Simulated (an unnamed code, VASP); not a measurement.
# Cross-check of Ni (monovacancy in Ni) between VASP and the unnamed code, part 2 of 2

Aim: how closely do two programs agree when they are given the same cell, functional and k mesh? Of the first pair: The structure shown is the start of the unnamed-code relaxation below; VASP solves that cell, so the two are compared at the walk's first step.

VASP 6.6.1 and the unnamed code.

So far. Step 4 (Differences): The forces differ by 2.2 meV/Å r.m.s., which is 3.1 % of the r.m.s. force of 0.070 eV/Å (both taken over all components). Moments aren't recorded for both runs of this pair, so they may hold unlike magnetic states. Step 5 (unnamed code: relaxation, PBEsol): This is the run of step 2 again, met here at its other cell.

## Step 6: VASP: single point, PBEsol, relaxed atoms in a fixed cell, pair 2

Level of this step: PBEsol, spin-polarised from a ferromagnetic start; plane waves and PAW (Ni) (VASP).

The same cell, functional, mesh and smearing now go to VASP, with its own data sets.

INCAR

```
SYSTEM = Ni
PREC = Accurate
ENCUT = 520
EDIFF = 1E-06
NELM = 200
ISMEAR = 1
SIGMA = 0.1
LREAL = Auto
ALGO = Normal
GGA = PS
NBANDS = 368
ISPIN = 2
MAGMOM = 0.72 0.73 0.74 0.73 0.73 0.71 0.71 0.73 0.74 0.71 0.74 0.71 0.73 0.73 0.71 0.71 0.73 0.71 0.71 0.73 0.71 0.72 0.71 0.72 0.71 0.71 0.76 0.76 0.73 0.72 0.76 0.72 0.74 0.71 0.74 0.71 0.71 0.71 0.76 0.76 0.74 0.76 0.76 0.71 0.76 0.76 0.71 0.73 0.73 0.71 0.71 0.73 0.72 0.76 0.72 0.71 0.76 0.76 0.71 0.71 0.72 0.71 0.72
LASPH = .TRUE.
LMAXMIX = 4
LORBIT = 11
LWAVE = .FALSE.
LCHARG = .FALSE.
ISIF = 2
GGA_COMPAT = .FALSE.
KPAR = 4
```

POSCAR

```
Ni
1.0
    0.0000000000      6.9261693600      6.9261693600
    6.9261693600      0.0000000000      6.9261693600
    6.9261693600      6.9261693600      0.0000000000
Ni
63
Direct
    0.0000000000      0.0000000000      0.0000000000
    0.0000000000      0.0000000000      0.2501546806
    0.0000000000      0.0000000000      0.5000000000
    0.0000000000      0.0000000000      0.7498453194
    0.0000000000      0.2501546806      0.0000000000
    0.9993101911      0.2503515990      0.2503515990
    0.9993101911      0.2503515990      0.4999866108
    0.0000000000      0.2501546806      0.7498453194
    0.0000000000      0.5000000000      0.0000000000
    0.9993101911      0.4999866108      0.2503515990
    0.0000000000      0.5000000000      0.5000000000
    0.0006898089      0.5000133892      0.7496484010
    0.0000000000      0.7498453194      0.0000000000
    0.0000000000      0.7498453194      0.2501546806
    0.0006898089      0.7496484010      0.5000133892
    0.0006898089      0.7496484010      0.7496484010
    0.2501546806      0.0000000000      0.0000000000
    0.2503515990      0.9993101911      0.2503515990
    0.2503515990      0.9993101911      0.4999866108
    0.2501546806      0.0000000000      0.7498453194
    0.2503515990      0.2503515990      0.9993101911
    0.2500000000      0.2500000000      0.2500000000
    0.2503515990      0.2503515990      0.4999866108
    0.2509679357      0.2509679357      0.7490320643
    0.2503515990      0.4999866108      0.9993101911
    0.2503515990      0.4999866108      0.2503515990
    0.2529275114      0.5000000000      0.5000000000
    0.2529275114      0.5000000000      0.7470724886
    0.2501546806      0.7498453194      0.0000000000
    0.2509679357      0.7490320643      0.2509679357
    0.2529275114      0.7470724886      0.5000000000
    0.2509679357      0.7490320643      0.7490320643
    0.5000000000      0.0000000000      0.0000000000
    0.4999866108      0.9993101911      0.2503515990
    0.5000000000      0.0000000000      0.5000000000
    0.5000133892      0.0006898089      0.7496484010
    0.4999866108      0.2503515990      0.9993101911
    0.4999866108      0.2503515990      0.2503515990
    0.5000000000      0.2529275114      0.5000000000
    0.5000000000      0.2529275114      0.7470724886
    0.5000000000      0.5000000000      0.0000000000
    0.5000000000      0.5000000000      0.2529275114
    0.5000000000      0.5000000000      0.7470724886
    0.5000133892      0.7496484010      0.0006898089
    0.5000000000      0.7470724886      0.2529275114
    0.5000000000      0.7470724886      0.5000000000
    0.5000133892      0.7496484010      0.7496484010
    0.7498453194      0.0000000000      0.0000000000
    0.7498453194      0.0000000000      0.2501546806
    0.7496484010      0.0006898089      0.5000133892
    0.7496484010      0.0006898089      0.7496484010
    0.7498453194      0.2501546806      0.0000000000
    0.7490320643      0.2509679357      0.2509679357
    0.7470724886      0.2529275114      0.5000000000
    0.7490320643      0.2509679357      0.7490320643
    0.7496484010      0.5000133892      0.0006898089
    0.7470724886      0.5000000000      0.2529275114
    0.7470724886      0.5000000000      0.5000000000
    0.7496484010      0.5000133892      0.7496484010
    0.7496484010      0.7496484010      0.0006898089
    0.7490320643      0.7490320643      0.2509679357
    0.7496484010      0.7496484010      0.5000133892
    0.7500000000      0.7500000000      0.7500000000
```

KPOINTS

```
Automatic mesh
0
Gamma
3 3 3
0 0 0
```

The projector-augmented-wave data sets are Ni (PBE family, release 64).

Run with:

```sh
mpirun -np 8 vasp_std
```

What it wrote:

```text
[banner, memory and clock lines left out]
running    8 mpi-ranks, on    1 nodes
[...]
[... a notice as in an earlier step ...]

 [... a notice as in an earlier step ...]

 LDA part: xc-table for (Slater+PW92), standard interpolation
 POSCAR, INCAR and KPOINTS ok, starting setup
[...]
entering main loop
       N       E                     dE             d eps       ncg     rms          rms(c)
DAV:   1     0.590642202728E+04    0.59064E+04   -0.26136E+05  5888   0.252E+03
DAV:   2     0.313753913614E+03   -0.55927E+04   -0.54418E+04  5888   0.549E+02
DAV:   3    -0.416420711389E+03   -0.73017E+03   -0.63346E+03  5888   0.225E+02
DAV:   4    -0.459736241949E+03   -0.43316E+02   -0.40373E+02  6232   0.594E+01
[...]
DAV:  26    -0.384687087391E+03   -0.15004E-05   -0.17970E-05  6176   0.224E-02    0.309E-02
DAV:  27    -0.384687085002E+03    0.23895E-05   -0.83318E-06  5448   0.182E-02    0.111E-02
DAV:  28    -0.384687085347E+03   -0.34571E-06   -0.41459E-06  4656   0.884E-03
   1 F= -.38468709E+03 E0= -.38467350E+03  d E =-.407666E-01  mag=    41.8676
```

OUTCAR, selected parts (step 6):

```text
  FREE ENERGIE OF THE ION-ELECTRON SYSTEM (eV)
  ---------------------------------------------------
  free  energy   TOTEN  =      -384.6870853473 eV

  energy  without entropy=     -384.6463187579  energy(sigma->0) =     -384.67349648

 magnetization (x)
# of ion       s       p       d       tot
------------------------------------------
    1       -0.007  -0.026   0.702   0.669
    2       -0.006  -0.026   0.705   0.673
    3       -0.006  -0.025   0.714   0.683
    4       -0.006  -0.026   0.705   0.673
    5       -0.006  -0.026   0.705   0.673
    6       -0.006  -0.025   0.688   0.657
    7       -0.006  -0.025   0.688   0.657
    8       -0.006  -0.026   0.705   0.673
    9       -0.006  -0.025   0.714   0.683
   10       -0.006  -0.025   0.688   0.657
   11       -0.006  -0.025   0.714   0.683
   12       -0.006  -0.025   0.688   0.657
   13       -0.006  -0.026   0.705   0.673
[...]
--------------------------------------------------
tot         -0.386  -1.598  44.256  42.273
```

The run ends at a pressure of -1.06 GPa, with forces up to 0.013 eV/Å.

## Step 7: Differences

What differs besides the data sets and the points named for the pairs above, as far as they apply: the data sets hold 1134 valence electrons in the unnamed code (on its default PAW (the set named soft_2) files) and 630 in VASP; site moments are counted in spheres of each program's own size. Total energies have different zeros and are not compared.

The two programs side by side:

```tsv
quantity	unnamed code	VASP	difference
total moment (μB)	43.64	41.87	+1.77
moment on Ni31 (μB)	0.76	0.70	+0.06
moment on Ni28 (μB)	0.76	0.70	+0.06
moment on Ni27 (μB)	0.76	0.70	+0.06
moment on Ni45 (μB)	0.76	0.70	+0.06
moment on Ni42 (μB)	0.76	0.70	+0.06
moment on Ni43 (μB)	0.76	0.70	+0.06
moment on Ni40 (μB)	0.76	0.70	+0.06
moment on Ni58 (μB)	0.76	0.70	+0.06
```

The largest component of a force difference here is 6 meV/Å. The two runs ended with unlike total or site moments, perhaps in different magnetic states; the other differences may follow from that, so they don't measure the programs' precision.

## Step 8: What came out

| Property | Result |
| --- | --- |
| r.m.s. force difference (single point, PBEsol, start cell, pair 1) | 2.2 meV/Å |
| difference in total moment (single point, PBEsol, relaxed atoms in a fixed cell, pair 2) | 1.8 μB |

The r.m.s. force difference is 2.2 meV/Å (single point, PBEsol, start cell, pair 1), within the 12 meV/Å picked in this series as the mark of a large difference. The data sets hold unlike numbers of valence electrons (1134 in the unnamed code and 630 in VASP), so part of the differences may come from the potentials. The runs of the single point, PBEsol, relaxed atoms in a fixed cell, pair 2 pair ended with unlike moments, so it says little about numerical agreement. What causes the difference of the single point, PBEsol, relaxed atoms in a fixed cell, pair 2 pair stays open here. How closely two codes agree says nothing of how well the functional describes the real material.

[Lines on the potential files, build, host, timing and source positions are cut from VASP's logs without a mark.]

[Logs are printed without paths, hosts, clocks, repeated set-up lines and the standing remarks that a program may print on its own settings, such as how far it seeks lower states.]

[Hosts, paths, dates, database ids (printed as entryN), source tags and the programs' standing remarks are cut or masked in the printed files.]

[VASP runs that did not converge can be left out without a line of their own.]
